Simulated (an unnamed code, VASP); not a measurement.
# SiC (Moissanite 3C) in two plane-wave programs, part 2 of 2

One calculation is typed for both programs; each brings its own data sets. How far apart do they land? The cell is taken from a series of runs on this material, whose earlier steps may have relaxed, scaled, displaced or heated it; both programs get it as it stands.

VASP 6.6.1 and the unnamed code.

So far: Starting point; VASP: G0W0 gap, PBE0 form with 75 % exact exchange.

## (3) the unnamed code: G0W0 gap, PBE0 form with 75 % exact exchange

Level of this step: the unnamed code beside VASP: G0W0 on Kohn-Sham DFT, plane waves, PBE0 form with 75 % exact exchange (unnamed code).

The unnamed code runs on its PAW soft_1 files.

The same cell, functional and mesh now go to the unnamed code, which takes its cutoff from its data sets.

The input, input.yaml:

```yaml
crystal:
  lattice:
    - [0.0, 2.179, 2.179]
    - [2.179, 0.0, 2.179]
    - [2.179, 2.179, 0.0]
  atoms:
    - { symbol: Si, position: [0.0, 0.0, 0.0] }
    - { symbol: C, position: [0.25, 0.25, 0.25] }
kpoints:
  mp_grid: { grid: [8, 8, 8] }
hamiltonian:
  xc: { exchange: pbe, correlation: pbe, exx: { coeff: 0.75 } }
  pseudopotentials: { kind: paw, paw: { folder: soft_1 } }
scf:
  occupations: { method: fixed }
gw:
  n_empty_bands: 86
  ecut_chi: 150.0
  qp_bands: [v2, c2]
  qp_kpoints: band_edges
  screening: { model: contour_deformation }
```

The run is started by

```
> dft run input.yaml --threads 3 --pin off --max-ram 92160MiB --backend cuda --events-out ev --progress --plain --runs-dir out --devices 1 --max-vram 13GiB
```

Numbers of over 12 decimals in the logs are rounded to 6 here.

Log:

```text
GPUs: using 1 of 1 available (devices: 1).
Engine: dft, x86_64-unknown-linux-gnu
Pseudopotentials: kind: paw
Pseudopotential: Si, paw, valence charge 4, recommended cutoff 420 eV (normal), soft_1/Si.paw
Pseudopotential: C, paw, valence charge 4, recommended cutoff 420 eV (normal), soft_1/C.paw
Functional definition: unnamed
  parameter a_1 = 0.75
  exchange = (1 - a_1)*pbe_x + a_1*exact_x
  correlation = pbe_c
davidson cushion auto → on  (no smearing: the cushion is to keep the highest requested band from converging to the state above it; pin scf.eigensolver.cushion to override)
device memory: the entry about to start is reckoned to put 0.4 GiB on a device that reports 45.7 GiB free (of which the cap on the GPU budget leaves the run 13.0 GiB)
GPU FFT provider: cuFFT
GPU libraries: cuBLAS 13.8.2, cuFFT 12.4.0, cuSOLVER 12.3.4
Crystal: 2 atoms, lattice volume = 20.692 Å³
Basis set: ecut = 420 eV, 411 PW (Γ)
Bands: 8, of which v1, the nominal top of the filled ones, is band 4 counted from 1 (3 counted from 0)
Symmetry: 24 space group operations
Space group: F-43m (ITA 216), of the structure as read, at distance tolerance 2.7e-5 Å
k-points: 29 of 512 (time reversal used)
Non-local potential: Si, projectors of the file, l = 0: 2, l = 1: 2, l = 2: 1
Non-local potential: C, projectors of the file, l = 0: 2, l = 1: 2, l = 2: 1
PAW form: soft (Blöchl's): semilocal exchange-correlation on the pseudo side does not see the compensation charge
PAW frozen core: Si, regenerated for the run's functional, and the local potential with it (the file was generated under x = pbe(κ = 0.804, μ = 0.219515), c = pbe(β = 0.066725))
PAW frozen core: C, regenerated for the run's functional, and the local potential with it (the file was generated under x = pbe(κ = 0.804, μ = 0.219515), c = pbe(β = 0.066725))
PAW one-centre angular grid: Si, 110 points (default); XC on 64 Gauss nodes
PAW one-centre angular grid: C, 110 points (default); XC on 64 Gauss nodes
Initial density: superposition of atomic densities (chi_scale 0.1, normalization cell, long waves kept (reshape's long-wave potential 0.00 eV rms))
Initial wavefunctions: pseudopotential atomic-orbital guess
GPU buffer pool allocated for 13824 grid points (all kernels)
GPU transforms: local potential and band sums: pruned to the plane-wave sphere, on 24×24×24
Functional: x = pbe(κ = 0.804, μ = 0.219515), c = pbe(β = 0.066725), warm-up for x = 0.25 pbe(κ = 0.804, μ = 0.219515) + 0.75 exact, c = pbe(β = 0.066725)
SCF iter   1: F=—  HF=-888.652911 eV  |F-HF|=—  |Δ(HF+E_count)|=         —  Δρ=1.39e-1  dr2=4.89e0  ethr=1.00e-1  ⟨swp⟩=4.2  Hψ=915  notcnv=0
preconditioner: auto → none  [insulator: Δε(μ)=3.269 eV  Ē_g=14.754 eV  n_scr=0 (ndim 8)  ℏωp=23.1 eV  f_vac=0.000]
iter 2 solved again at ethr=3.78e-3 eV; its pass at ethr=6.11e-2 eV (dr2=3.02e-1 eV) is discarded
SCF iter   2: F=—  HF=-887.221537 eV  |F-HF|=—  |Δ(HF+E_count)|=    1.43e0  Δρ=4.91e-2  dr2=3.05e-1  ethr=3.78e-3  ⟨swp⟩=2.3  Hψ=1214  notcnv=0
SCF iter   3: F=—  HF=-887.146024 eV  |F-HF|=—  |Δ(HF+E_count)|=   7.55e-2  Δρ=2.00e-2  dr2=4.13e-2  ethr=3.78e-3  ⟨swp⟩=2.0  Hψ=580  notcnv=0
SCF iter   4: F=—  HF=-887.145298 eV  |F-HF|=—  |Δ(HF+E_count)|=   7.26e-4  Δρ=1.61e-3  dr2=6.56e-4  ethr=5.16e-4  ⟨swp⟩=2.5  Hψ=597  notcnv=0
SCF iter   5: F=-887.145258 eV  HF=-887.145256 eV  |F-HF|=1.83e-6  |Δ(HF+E_count)|=   4.17e-5  Δρ=1.37e-4  dr2=1.80e-6  ethr=8.20e-6  ⟨swp⟩=3.6  Hψ=782  notcnv=0
SCF 1 stopped early in 5 iterations: F = -887.145258 eV  dr2 = 1.80e-6
  greatest PAW one-centre occupation: 0.647 electrons in one spin orbital (limit 2), on the C atom at site 1 (counted from 0), in its partial waves of l = 0
device memory: the entry about to start is reckoned to put 1.1 GiB on a device that reports 45.6 GiB free (of which the cap on the GPU budget leaves the run 13.0 GiB)
GPU FFT provider: cuFFT
GPU libraries: cuBLAS 13.8.2, cuFFT 12.4.0, cuSOLVER 12.3.4
Initial density: handed on by an earlier stage of this run
Initial wavefunctions: those handed on with the density
GPU buffer pool allocated for 13824 grid points (all kernels)
GPU transforms: local potential and band sums: pruned to the plane-wave sphere, on 24×24×24
Functional: x = 0.25 pbe(κ = 0.804, μ = 0.219515) + 0.75 exact, c = pbe(β = 0.066725)
Exchange kernel: α = 0.7500, full range, Wigner–Seitz truncation, v(0) = 16722.1931 eV·Å³, q-mesh 8×8×8, nearest image of the exchange supercell L = 24.65 Å, pair-density grid 15×15×15, without the augmentation charges, whose exchange is taken in its separable form by FFT convolution over the k-point mesh (sized by the pseudopotential files, 18×18×18 at the most), smooth part of the exact exchange by density-matrix convolution in up to 1.84 GiB of GPU memory as planned if the GPU has room (build and FFT work areas not counted)
Frozen-core exchange: fock
[...]
SCF iter   4: F=—  HF=-889.942089 eV  |F-HF|=—  |Δ(HF+E_count)|=   6.54e-7  Δρ=6.98e-5  dr2=1.45e-6  ethr=4.77e-8  ⟨swp⟩=2.1  Hψ=584  notcnv=0
iter 5 solved again at ethr=2.07e-10 eV; its pass at ethr=1.24e-8 eV (dr2=1.66e-8 eV) is discarded
SCF iter   5: F=-889.942089 eV  HF=-889.942089 eV  |F-HF|=1.54e-8  |Δ(HF+E_count)|=   3.96e-7  Δρ=8.84e-6  dr2=2.97e-8  ethr=2.07e-10  ⟨swp⟩=3.5  Hψ=1350  notcnv=0  defer=1
[...]
Exchange-term sweep: 24 of 29 (spin, k) points
Exchange-term sweep: 25 of 29 (spin, k) points
Exchange-term sweep: 27 of 29 (spin, k) points
Exchange-term sweep: 28 of 29 (spin, k) points
Exchange-term sweep: 29 of 29 (spin, k) points
G₀W₀ screening: q 1/29
[... further progress lines ...]
hybrid SCF converged: 2 outer / 11 inner (+5 warm-up), last move |dexx| = 3.88e-5 eV, tail = 7.37e-7 eV
Stability not checked: this state was not tested for a lower state beside it, because the functional holds exact exchange (a hybrid, or Hartree-Fock), whose exchange loop this test does not read (fock_operator; see scf.lower_state_search)
Free energy (F): -889.942093 eV
Frozen-core exchange: fock
Harris-Foulkes:  -889.942093 eV  (|F-HF|=1.54e-8)
Internal energy: -889.942093 eV  (E = F + TS)
E sigma→0 (E₀):  -889.942093 eV
Fermi energy:    6.395975 eV
--- Per-component energies (eV) ---
  E_band       = -10.341903
  E_kinetic    = 133.797113
  E_local      = -93.242502  (includes V_loc(G=0)·N_el)
  E_nonlocal   = 42.178113
  E_hartree    = 32.105343
  E_xc         = -34.620644
  E_vxc        = -36.171311  (∫ρ·V_xc dr)
  E_exx        = -55.817840  (= α·E_x^exact, valence–valence)
  E_paw        = -629.337266  (= ΣΔE_a)
  E_vpaw       = -9.476843  (= ΣTr[D̂ρ^β])
  E_aug_tail   = 0.000051  (compensation charges beyond the density's cutoff)
  E_ewald      = -284.783780
  E_core_change = -0.220682  (= ΣΔE_core)
  E_smearing   = -0.000000  (= −TS)
  E_closure    = -0.000000  (closes the sum)
  Σ components = -889.942093   (vs F -889.942093, Δ=0.00e0)
--- Band table (eV; the first three rows and the last of 29) ---
  k-point 0: bands = ["-13.7652", "6.3960", "6.3960", "6.3960", "18.9174", "19.9628"]
  k-point 1: bands = ["-13.3827", "4.5295", "6.1443", "6.1443", "19.0607", "20.4206"]
  k-point 2: bands = ["-12.2662", "0.8553", "5.6228", "5.6228", "18.4544", "20.6991"]
  k-point 28: bands = ["-7.3393", "-2.6028", "0.0046", "0.5915", "17.3575", "22.3669"]
  guard bands above this table: 2 of the run's 8 bands. The solve was not asked for them (output.publish_guard_bands: true or output.eigenvalues: true publishes all)
--- G₀W₀: contour deformation, 6 samples at zero and on the imaginary axis and 3 off it, 512 q-points, 86 empty bands' worth ---
  eigenvalues of the whole cell's RPA ε∞ on this k-mesh (on a slab, of 1 + 4πα/V) = 3.6471, 3.6471, 3.6471; static W/v taken at q = 0 is 0.274190
  bands read: the sum over 90 bands ends inside a degenerate multiplet in 5 slots, whose members it reads at an even weight; the widest, k=1: bands 90 to 91 (counted from 1) at 1/2 each
  gw.qp_kpoints: band_edges: 13 of 29 stored k-points solved, in 2 passes; an edge of the gap read off the rows below is read off those points alone
    valence top: of the k-points left out ik 6 came nearest to being solved in a further pass, in band 4 (counted from 1, as in the quasiparticle table): it holds the edge there only if its correction is more favourable than any solved in that band by at least 0.850 eV; those differ by 0.383 eV
    conduction bottom: of the k-points left out ik 27 came nearest to being solved in a further pass, in band 5 (counted from 1, as in the quasiparticle table): it holds the edge there only if its correction is more favourable than any solved in that band by at least 1.385 eV; those differ by 0.590 eV
    ik  band        ε_KS         Σx   Σc(E_QP)       V_xc       Z   E_QP_lin       E_QP  E_QP is
     0     3      6.3960   -18.4820     1.4449   -18.7424  0.8655     8.0935     8.1013  root
     0     4      6.3960   -18.4820     1.4449   -18.7424  0.8655     8.0935     8.1013  root
     0     5     18.9174    -8.7844    -4.3163   -11.5309  0.8616    17.3565    17.3476  root
     0     6     19.9628    -7.7991    -4.1250   -10.4657  0.8718    18.5117    18.5044  root
     1     3      6.1443   -18.5010     1.4753   -18.7534  0.8651     7.8639     7.8720  root
     1     4      6.1443   -18.5010     1.4753   -18.7534  0.8651     7.8639     7.8720  root
     1     5     19.0607    -8.2174    -4.1941   -10.9208  0.8673    17.5777    17.5700  root
     1     6     20.4206    -7.7136    -4.2056   -10.4047  0.8696    18.9143    18.9061  root
     2     3      5.6228   -18.5795     1.5481   -18.8085  0.8641     7.3909     7.3998  root
     2     4      5.6228   -18.5795     1.5481   -18.8085  0.8641     7.3909     7.3998  root
     2     5     18.4544    -8.2953    -4.0752   -10.9440  0.8713    17.0346    17.0280  root
     2     6     20.6991    -7.1317    -4.2635    -9.8510  0.8687    19.1637    19.1549  root
     3     3      5.1925   -18.6783     1.6150   -18.8816  0.8631     7.0012     7.0107  root
     3     4      5.1925   -18.6783     1.6150   -18.8816  0.8631     7.0012     7.0107  root
     3     5     17.9815    -8.5188    -4.0147   -11.1326  0.8726    16.5868    16.5806  root
     3     6     20.0940    -6.6015    -4.1772    -9.3043  0.8721    18.6274    18.6196  root
     4     3      5.0340   -18.7218     1.6408   -18.9148  0.8627     6.8580     6.8678  root
     4     4      5.0340   -18.7218     1.6408   -18.9148  0.8627     6.8580     6.8678  root
     4     5     17.8228    -8.6184    -3.9948   -11.2195  0.8730    16.4351    16.4291  root
     4     6     19.7640    -6.4845    -4.1334    -9.1757  0.8736    18.3289    18.3218  root
     5     3      5.5194   -18.4150     1.5470   -18.6530  0.8641     7.2954     7.3044  root
     5     4      5.5194   -18.4150     1.5470   -18.6530  0.8641     7.2954     7.3044  root
     5     5     18.5492    -7.5466    -4.0427   -10.2066  0.8733    17.1728    17.1665  root
     5     6     20.1539    -8.5675    -4.3757   -11.3113  0.8606    18.5320    18.5220  root
[...]
18     3      1.2679   -18.2715     2.0942   -18.3596  0.8525     3.4317     3.4502  root
    18     4      2.5951   -18.6237     1.9646   -18.7190  0.8565     4.6401     4.6550  root
    18     5     13.8172    -6.7040    -3.5801    -9.2258  0.8815    12.7618    12.7589  root
    18     6     17.5309    -7.1193    -3.8550    -9.7111  0.8800    16.2723    16.2676  root
    20     3      2.2907   -18.6473     2.0097   -18.7262  0.8556     4.3637     4.3793  root
    20     4      2.2907   -18.6473     2.0097   -18.7262  0.8556     4.3637     4.3793  root
    20     5     12.7534    -6.6034    -3.4832    -9.1073  0.8835    11.7765    11.7741  root
    20     6     16.2283    -7.0847    -3.7222    -9.6419  0.8839    15.0670    15.0634  root
```

It took 87 s on 1 × NVIDIA H100 80GB HBM3 (shared by up to 6 runs) with 3 threads of AMD EPYC 7R13 (Zen 3), shared host; peak memory 1.4 GiB.

## (4) Comparison

Known differences besides the potentials themselves: exact exchange at q = 0 is treated differently, which shows on coarse meshes; VASP keeps PBE cores, the unnamed code makes them for the functional; fixed occupations in the unnamed code, narrow Gaussian smearing in VASP; the cutoff is 420 eV in the unnamed code and 440 eV in VASP; the unnamed code integrates over frequency by contour deformation, VASP on a grid of NOMEGA points; the unnamed code's G0W0 levels solve the quasiparticle equation, VASP's are linearised. Total energies have different zeros and are not compared.

Both answers:

| quantity | unnamed code | VASP | difference |
| --- | --- | --- | --- |
| G0W0 gap on the mesh (eV) | 3.67 | 3.72 | -0.05 |
| Kohn-Sham gap under it (eV) | 6.36 | 6.39 | -0.03 |

## (5) Summary of results

```json
{"difference in G0W0 gap on the mesh (G0W0 gap, PBE0 form with 75 % exact exchange)": "-0.048 eV"}
```

What this shows: The difference in G0W0 gap on the mesh is -0.048 eV (G0W0 gap, PBE0 form with 75 % exact exchange). Such differences can come from data sets, numerical settings and the points named under the comparisons, not from the functional's error against experiment.

[Lines on the potential files, build, host, timing and source positions are cut from VASP's logs without a mark.]

[Logs are printed without paths, hosts, clocks, repeated set-up lines and the standing remarks that a program may print on its own settings, such as how far it seeks lower states.]

[Hosts, paths, dates, database ids (printed as entryN), source tags and the programs' standing remarks are cut or masked in the printed files.]

[VASP runs that did not converge can be left out without a line of their own.]
